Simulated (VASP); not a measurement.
Here is a VASP 6.6.1 calculation.

The input run.py:

```python
from ase.calculators.vasp import Vasp
from ase.dft.bandgap import bandgap
from ase.io import read

atoms = read('CeCd3.xyz')
atoms.set_initial_magnetic_moments([1.0, 0.0, 0.0, 0.0])
calc = Vasp(
    directory='calc',
    xc='lda',
    pp='LDA',
    setups='minimal',
    prec='Accurate',
    encut=500,
    ediff=1e-07,
    ismear=0,
    sigma=0.02,
    lreal=False,
    lasph=True,
    nelm=120,
    algo='Normal',
    isif=2,
    lwave=False,
    lcharg=False,
    ispin=2,
    lorbit=11,
    lmaxmix=6,
    kpts=[6, 6, 6],
    gamma=True,
)
atoms.calc = calc

print('energy (eV):', atoms.get_potential_energy())
print('free energy (eV):', atoms.get_potential_energy(force_consistent=True))
print('forces (eV/A):')
print(atoms.get_forces())
print('stress (eV/A^3, Voigt):', atoms.get_stress())
print('Fermi level (eV):', calc.get_fermi_level())
print('moment (muB):', atoms.get_magnetic_moment())
print('site moments (muB):', atoms.get_magnetic_moments())
gap, top, bottom = bandgap(calc)
print('band gap (eV):', gap, 'from (spin, k, band)', top, 'to', bottom)
```

The input CeCd3.xyz:

```xyz
4
Lattice="0.0000000000 3.6519137543 3.6519137543 3.6519137543 0.0000000000 3.6519137543 3.6519137543 3.6519137543 0.0000000000" Properties=species:S:1:pos:R:3 pbc="T T T"
Ce     0.0000000000      0.0000000000      0.0000000000
Cd     1.8259568772      1.8259568772      1.8259568772
Cd     5.4778706314      5.4778706314      5.4778706314
Cd     3.6519137543      3.6519137543      3.6519137543
```

Potentials or basis: VASP PAW LDA potentials, release 64 (Ce, Cd).

Launch:

```sh
$ python run.py
```

(1) What does it give for the site moments?

(2) Predict the band gap on the k mesh.

(3) Estimate the net moment.

Results:

(1) Ce +0.48; Cd -0.00, -0.01 μB.

(2) none (metal or under the smearing width).

(3) 0.46 μB per cell.

Caveat: the magnetic or orbital state may not be the lowest; spin-orbit coupling is left out, which moves the levels of the heavy elements; without U or exact exchange the f levels are misplaced, which can shift volumes.

Time and hardware: the LDA single point behind this (4 atoms in its input) took 6.3 min (wall time) on one MPI rank of AMD EPYC 9R14 (Zen 4). The host was shared with other jobs.
